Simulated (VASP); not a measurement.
## TiSi2: molecular dynamics

How do the atoms of TiSi2 move at these temperatures? The start is a computed cell from the Materials Project.

Method: PBEsol; plane waves and PAW (Ti, Si), in the first sound run; inputs show where later runs differ, in VASP 6.6.1.

### Step 1. Set-up

The structure is orthorhombic, space group Fddd (No. 70). Conventional cell: a = 4.779 Å, b = 8.235 Å, c = 8.526 Å, α = 90.00°, β = 90.00°, γ = 90.00°. Ti has 10 Si at 2.55 to 2.78 Å nearest. Si has 5 Si at 2.52 to 2.79 Å and 5 Ti at 2.55 to 2.78 Å nearest. Farther neighbours are not listed.

### Step 2. Relax the host

The later steps need the crystal at this functional's own lattice; a raised cutoff keeps the stress reliable while the cell changes.

The input, INCAR:

```
SYSTEM = TiSi2
PREC = Accurate
ENCUT = 350
EDIFF = 1E-06
NELM = 120
ISMEAR = 0
SIGMA = 0.1
LREAL = .FALSE.
ALGO = Normal
GGA = PS
NBANDS = 18
LASPH = .TRUE.
LORBIT = 11
LWAVE = .FALSE.
LCHARG = .FALSE.
KPAR = 4
IBRION = 2
NSW = 40
ISIF = 3
EDIFFG = -0.02
POTIM = 0.4
```

The input, POSCAR:

```
TiSi2
1.0
    0.0000000000      4.1175163063      4.2628978354
    2.3895119538      0.0000000000      4.2628978354
    2.3895119538      4.1175163063      0.0000000000
Ti Si
2 4
Direct
    0.7500000000      0.7500000000      0.7500000000
    0.5000000000      0.5000000000      0.5000000000
    0.4125656100      0.0874343900      0.4125656100
    0.0874343900      0.4125656100      0.0874343900
    0.1625656100      0.8374343900      0.1625656100
    0.8374343900      0.1625656100      0.8374343900
```

The input, KPOINTS:

```
Automatic mesh
0
Gamma
5 5 5
0 0 0
```

Potentials, in the order of the species: Ti and Si (PBE family, release 64).

On the command line:

```bash
> mpirun -np 4 vasp_std
```

What it wrote:

```text
[banner, memory and clock lines left out]
running    4 mpi-ranks, on    1 nodes
 distrk:  each k-point on    1 cores,    4 groups
 distr:  one band on    1 cores,    1 groups

 POSCAR found type information on POSCAR TiSi
 POSCAR found :  2 types and       6 ions
|                                                                             |
|               ----> ADVICE to this user running VASP <----                  |
|                                                                             |
|     You enforced a specific xc type in the INCAR file but a different       |
|     [... a line on the potential file left out ...]
|     I HOPE YOU KNOW WHAT YOU ARE DOING!                                     |
|                                                                             |

 LDA part: xc-table for (Slater+PW92), standard interpolation
 POSCAR, INCAR and KPOINTS ok, starting setup
 FFT: planning ... GRIDC
 FFT: planning ... GRID_SOFT
 FFT: planning ... GRID
 WAVECAR not read
 entering main loop
       N       E                     dE             d eps       ncg     rms          rms(c)
DAV:   1     0.794576582189E+02    0.79458E+02   -0.67991E+03   972   0.843E+02
DAV:   2    -0.358465112310E+02   -0.11530E+03   -0.11240E+03   996   0.202E+02
DAV:   3    -0.469434475704E+02   -0.11097E+02   -0.10772E+02  1392   0.586E+01
DAV:   4    -0.471453553973E+02   -0.20191E+00   -0.20084E+00  1340   0.848E+00
DAV:   5    -0.471475522579E+02   -0.21969E-02   -0.21959E-02  1376   0.984E-01    0.252E+01
DAV:   6    -0.441644539249E+02    0.29831E+01   -0.32758E+01  1440   0.359E+01    0.702E+00
DAV:   7    -0.436759245926E+02    0.48853E+00   -0.68632E+00  1488   0.191E+01    0.756E+00
DAV:   8    -0.435094006062E+02    0.16652E+00   -0.12362E+00  1334   0.850E+00    0.150E+00
DAV:   9    -0.434983342897E+02    0.11066E-01   -0.11260E-01  1350   0.262E+00    0.424E-01
DAV:  10    -0.434976372633E+02    0.69703E-03   -0.75505E-03  1438   0.620E-01    0.164E-01
DAV:  11    -0.434974617431E+02    0.17552E-03   -0.12287E-03  1294   0.265E-01    0.522E-02
DAV:  12    -0.434974606040E+02    0.11391E-05   -0.31853E-05  1400   0.398E-02    0.947E-03
DAV:  13    -0.434974596999E+02    0.90405E-06   -0.48692E-06  1164   0.165E-02
   1 F= -.43497460E+02 E0= -.43490931E+02  d E =-.434975E+02
 curvature:   0.00 expect dE= 0.000E+00 dE for cont linesearch  0.000E+00
 trial: gam= 0.00000 g(F)=  0.526E-05 g(S)=  0.249E-01 ort = 0.000E+00 (trialstep = 0.100E+01)
 search vector abs. value=  0.249E-01
 bond charge predicted
       N       E                     dE             d eps       ncg     rms          rms(c)
DAV:   1    -0.435137904102E+02   -0.16330E-01   -0.39477E-01   990   0.436E+00    0.961E-01
DAV:   2    -0.435095444647E+02    0.42459E-02   -0.10267E-02  1378   0.642E-01    0.574E-01
DAV:   3    -0.435073846207E+02    0.21598E-02   -0.53458E-03  1256   0.477E-01    0.103E-01
DAV:   4    -0.435073126867E+02    0.71934E-04   -0.51726E-04  1322   0.180E-01    0.537E-02
DAV:   5    -0.435073102520E+02    0.24347E-05   -0.79480E-06  1208   0.212E-02    0.465E-02
DAV:   6    -0.435073072791E+02    0.29730E-05   -0.99077E-06  1270   0.175E-02    0.520E-03
DAV:   7    -0.435073071701E+02    0.10896E-06   -0.25393E-06   942   0.126E-02
   2 F= -.43507307E+02 E0= -.43500200E+02  d E =-.984747E-02
 trial-energy change:   -0.009847  1 .order   -0.009624   -0.024910    0.005661
 step:   0.8212(harm=  0.8148)  dis= 0.00018  next Energy=   -43.507812 (dE=-0.104E-01)
 bond charge predicted
       N       E                     dE             d eps       ncg     rms          rms(c)
DAV:   1    -0.435080353014E+02   -0.72802E-03   -0.12635E-02   992   0.779E-01    0.174E-01
DAV:   2    -0.435078947947E+02    0.14051E-03   -0.32250E-04  1366   0.115E-01    0.104E-01
DAV:   3    -0.435078175980E+02    0.77197E-04   -0.16432E-04  1258   0.805E-02    0.173E-02
DAV:   4    -0.435078159248E+02    0.16733E-05   -0.12908E-05  1328   0.288E-02    0.939E-03
DAV:   5    -0.435078157315E+02    0.19327E-06   -0.16901E-07   598   0.333E-03
   3 F= -.43507816E+02 E0= -.43500779E+02  d E =-.103560E-01
 curvature:  -0.41 expect dE=-0.722E-03 dE for cont linesearch -0.235E-07
 trial: gam= 0.07277 g(F)=  0.761E-05 g(S)=  0.177E-02 ort =-0.379E-04 (trialstep = 0.964E+00)
 search vector abs. value=  0.190E-02
 bond charge predicted
       N       E                     dE             d eps       ncg     rms          rms(c)
DAV:   1    -0.435088363164E+02   -0.10204E-02   -0.27150E-02  1084   0.939E-01    0.152E-01
DAV:   2    -0.435085882754E+02    0.24804E-03   -0.10173E-03  1368   0.226E-01    0.106E-01
DAV:   3    -0.435084673279E+02    0.12095E-03   -0.40528E-04  1434   0.135E-01    0.240E-02
DAV:   4    -0.435084467218E+02    0.20606E-04   -0.11339E-04  1360   0.731E-02    0.518E-03
DAV:   5    -0.435084463529E+02    0.36887E-06   -0.30678E-06  1200   0.130E-02
   4 F= -.43508446E+02 E0= -.43501279E+02  d E =-.630621E-03
 trial-energy change:   -0.000631  1 .order   -0.000649   -0.001709    0.000411
 step:   0.7692(harm=  0.7772)  dis= 0.00022  next Energy=   -43.508488 (dE=-0.672E-03)
 reached required accuracy - stopping structural energy minimisation
```

Elapsed: 15 s, on 4 MPI ranks of Intel Xeon 6975P-C (Granite Rapids), shared host; peak memory 0.74 GiB.

The logs omit lines about the potential files and the build; timing stands in the text.

Parts of OUTCAR (step 2):

```text
ion  position               nearest neighbor table
   1  0.750  0.750  0.750-   6 2.55   5 2.55   6 2.55   5 2.55   3 2.74   3 2.74   4 2.74   4 2.74
                             3 2.78   4 2.78
   2  0.500  0.500  0.500-   4 2.55   3 2.55   4 2.55   3 2.55   5 2.74   5 2.74   6 2.74   6 2.74
                             5 2.78   6 2.78
   3  0.413  0.087  0.413-   6 2.52   6 2.52   2 2.55   2 2.55   4 2.68   1 2.74   1 2.74   1 2.78
                             4 2.79   4 2.79
   4  0.087  0.413  0.087-   5 2.52   5 2.52   2 2.55   2 2.55   3 2.68   1 2.74   1 2.74   1 2.78
                             3 2.79   3 2.79
   5  0.163  0.837  0.163-   4 2.52   4 2.52   1 2.55   1 2.55   6 2.68   2 2.74   2 2.74   2 2.78
                             6 2.79   6 2.79
   6  0.837  0.163  0.837-   3 2.52   3 2.52   1 2.55   1 2.55   5 2.68   2 2.74   2 2.74   2 2.78
                             5 2.79   5 2.79

  LATTYP: Found a face centered orthorhombic cell.
 ALAT       =     4.7790239076
 B/A-ratio  =     1.7231620456
 C/A-ratio  =     1.7840035613

 Subroutine GETGRP returns: Found  8 space group operations
 (whereof  4 operations were pure point group operations)

The static configuration has the point symmetry D_2 .
 The point group associated with its full space group is D_2h.

 Found     27 irreducible k-points:

   k-points           NKPTS =     27   k-points in BZ     NKDIM =     27   number of bands    NBANDS=     18

   dimension x,y,z NGX =    36 NGY =   30 NGZ =   30
   dimension x,y,z NGXF=    72 NGYF=   60 NGZF=   60

   ENCUT  =  350.0 eV  25.72 Ry    5.07 a.u.   9.04  7.45  7.26*2*pi/ulx,y,z

   NELECT =      24.0000    total number of electrons

 k-points in reciprocal lattice and weights: Automatic mesh
   0.00000000  0.00000000  0.00000000       0.008
   0.20000000 -0.00000000 -0.00000000       0.064
   0.40000000  0.00000000  0.00000000       0.064
   0.20000000  0.20000000  0.00000000       0.016
   0.40000000  0.20000000 -0.00000000       0.064
  -0.40000000  0.20000000  0.00000000       0.064
  -0.20000000  0.20000000  0.00000000       0.032
   0.40000000  0.40000000  0.00000000       0.016
  -0.40000000  0.40000000 -0.00000000       0.032
[...]
0.00000000  0.40000000  0.40000000       0.016
  -0.20000000  0.40000000  0.40000000       0.032

 average (electrostatic) potential at core
       1 -20.8509       2 -20.8509       3 -80.8630       4 -80.8630       5 -80.8630
       6 -80.8630

 E-fermi :   7.9626

 k-point     1 :       0.0000    0.0000    0.0000
  band No.  band energies     occupation
    ...
      9       5.7048      2.00000
     10       6.0434      2.00000
     11       6.3008      2.00000
     12       6.7257      2.00000
     13       7.0873      2.00000
     14      10.0812      0.00000
     15      11.2284      0.00000
     16      11.4475      0.00000
     17      11.4625      0.00000
     18      11.5781      0.00000

 k-point     2 :       0.2000   -0.0000   -0.0000
  band No.  band energies     occupation
    ...
      9       6.1285      2.00000
     10       6.2492      2.00000
     11       6.8786      2.00000
     12       6.9161      2.00000
     13       7.3142      2.00000
     14       9.6896      0.00000
     15      10.8653      0.00000
     16      10.9280      0.00000
     17      11.0988      0.00000
     18      11.1755      0.00000

 k-point     3 :       0.4000    0.0000    0.0000
  band No.  band energies     occupation
    ...
      8       5.8505      2.00000
      9       5.9664      2.00000
     10       6.9225      2.00000
     11       7.7403      1.99833
     12       7.9741      0.87116
     13       8.6801      0.00000
     14       9.1996      0.00000
     15      10.0176      0.00000
     16      10.4629      0.00000
     17      10.7264      0.00000
    ...

  Total       -0.0574039      0.0585527     -0.1173750      0.0000000      0.0000000      0.0000000
  in kB       -1.1108301      1.1330611     -2.2713396      0.0000000      0.0000000      0.0000000
  external PRESSURE =      -0.7497029 kB  Pullay stress =       0.0000000 kB

  energy-cutoff  :      350.00
  volume of cell :       82.80
      direct lattice vectors                 reciprocal lattice vectors
     0.000000000  4.079310530  4.275003415    -0.210629401  0.122569732  0.116958971
     2.373837636  0.000000000  4.275003415     0.210629401 -0.122569732  0.116958971
     2.373837636  4.079310530  0.000000000     0.210629401  0.122569732 -0.116958971

 POSITION                                       TOTAL-FORCE (eV/Angst)
 -----------------------------------------------------------------------------------
      3.56076      6.11897      6.41251         0.000000      0.000000      0.000000
      2.37384      4.07931      4.27500        -0.000000      0.000000     -0.000000
      1.18692      3.36551      2.13750         0.000000     -0.012602     -0.000000
      1.18692      0.71380      2.13750         0.000000      0.012602     -0.000000
      2.37384      1.32585      4.27500        -0.000000     -0.012602      0.000000
      2.37384      6.83277      4.27500        -0.000000      0.012602      0.000000
 -----------------------------------------------------------------------------------
    total drift:                                0.000000      0.000000     -0.000000

  FREE ENERGIE OF THE ION-ELECTRON SYSTEM (eV)
  ---------------------------------------------------
  free  energy   TOTEN  =       -43.5084463529 eV

  energy  without entropy=      -43.4941120927  energy(sigma->0) =      -43.50127922

 reached required accuracy - stopping structural energy minimisation

 total charge
# of ion       s       p       d       tot
------------------------------------------
    1        0.441   0.714   2.790   3.944
    2        0.441   0.714   2.790   3.944
    3        0.769   0.868   0.000   1.637
    4        0.769   0.868   0.000   1.637
    5        0.769   0.868   0.000   1.637
    6        0.769   0.868   0.000   1.637
--------------------------------------------------
tot          3.960   4.897   5.580  14.437

[... 3 further parts left out ...]
```

CONTCAR:

```
TiSi2
   1.00000000000000
     0.0000000000000000    4.0793105295573753    4.2750034146705067
     2.3738376355892066    0.0000000000000000    4.2750034146705067
     2.3738376355892066    4.0793105295573753    0.0000000000000000
  Ti              Si
     2     4
Direct
     0.7500000000000000    0.7500000000000000    0.7500000000000000
     0.5000000000000000    0.5000000000000000    0.5000000000000000
     0.4125092770713980    0.0874907229286020    0.4125092770713980
     0.0874907229286020    0.4125092770713980    0.0874907229286020
     0.1625092770713980    0.8374907229286020    0.1625092770713980
     0.8374907229286020    0.1625092770713980    0.8374907229286020
```

The k-mesh is coarse for a metal. The PAW data sets were made with PBE, which is usual practice but a small mismatch for other functionals. The data set Ti keeps the semicore shell frozen, which is cheaper and a little less accurate. The run keeps the 8 symmetry operations of its start, so it cannot find a distortion of lower symmetry.

The steps of the relaxation:

```
step  energy less that of the first step (eV)  largest force (eV/Å)  pressure (GPa)  volume (Å³)
   1                                   0.0000                0.0058           -1.80        83.88
   2                                  -0.0098                0.0074            0.82        82.37
   3                                  -0.0104                0.0070            0.33        82.64
   4                                  -0.0110                0.0126           -0.07        82.80
```

```
conventional cell, symmetrised  before  after  change
                         a (Å)   4.779  4.748  -0.7 %
                         b (Å)   8.235  8.159  -0.9 %
                         c (Å)   8.526  8.550  +0.3 %
              volume (Å³/atom)   13.98  13.80  -1.3 %
```

Final coordinates:

```xyz
6
Lattice="0.0000 4.0793 4.2750 2.3738 0.0000 4.2750 2.3738 4.0793 0.0000" Properties=species:S:1:pos:R:3 pbc="T T T"
Ti    3.5608    6.1190    6.4125
Ti    2.3738    4.0793    4.2750
Si    1.1869    3.3655    2.1375
Si    1.1869    0.7138    2.1375
Si    2.3738    1.3259    4.2750
Si    2.3738    6.8328    4.2750
```

This step gave:

```
electronic cycles                               : 30
electrons                                       : 24
free energy (TOTEN)                             : -43.51 eV
energy at zero smearing                         : -43.50 eV
Fermi energy                                    : 7.963 eV
labelled metallic, from the levels on this mesh : yes
```

The run ended after 4 ionic steps, 0.011 eV below its first step, once forces and stress met EDIFFG = -0.02.

[end of part 1 of 3]

[Lines on the potential files, build, host, timing and source positions are cut from VASP's logs without a mark.]

[Logs are printed without paths, hosts, clocks, repeated set-up lines and the standing remarks that a program may print on its own settings, such as how far it seeks lower states.]

[Hosts, paths, dates, database ids (printed as entryN), source tags and the programs' standing remarks are cut or masked in the printed files.]

[Runs that stopped without an error message from VASP are left out.]
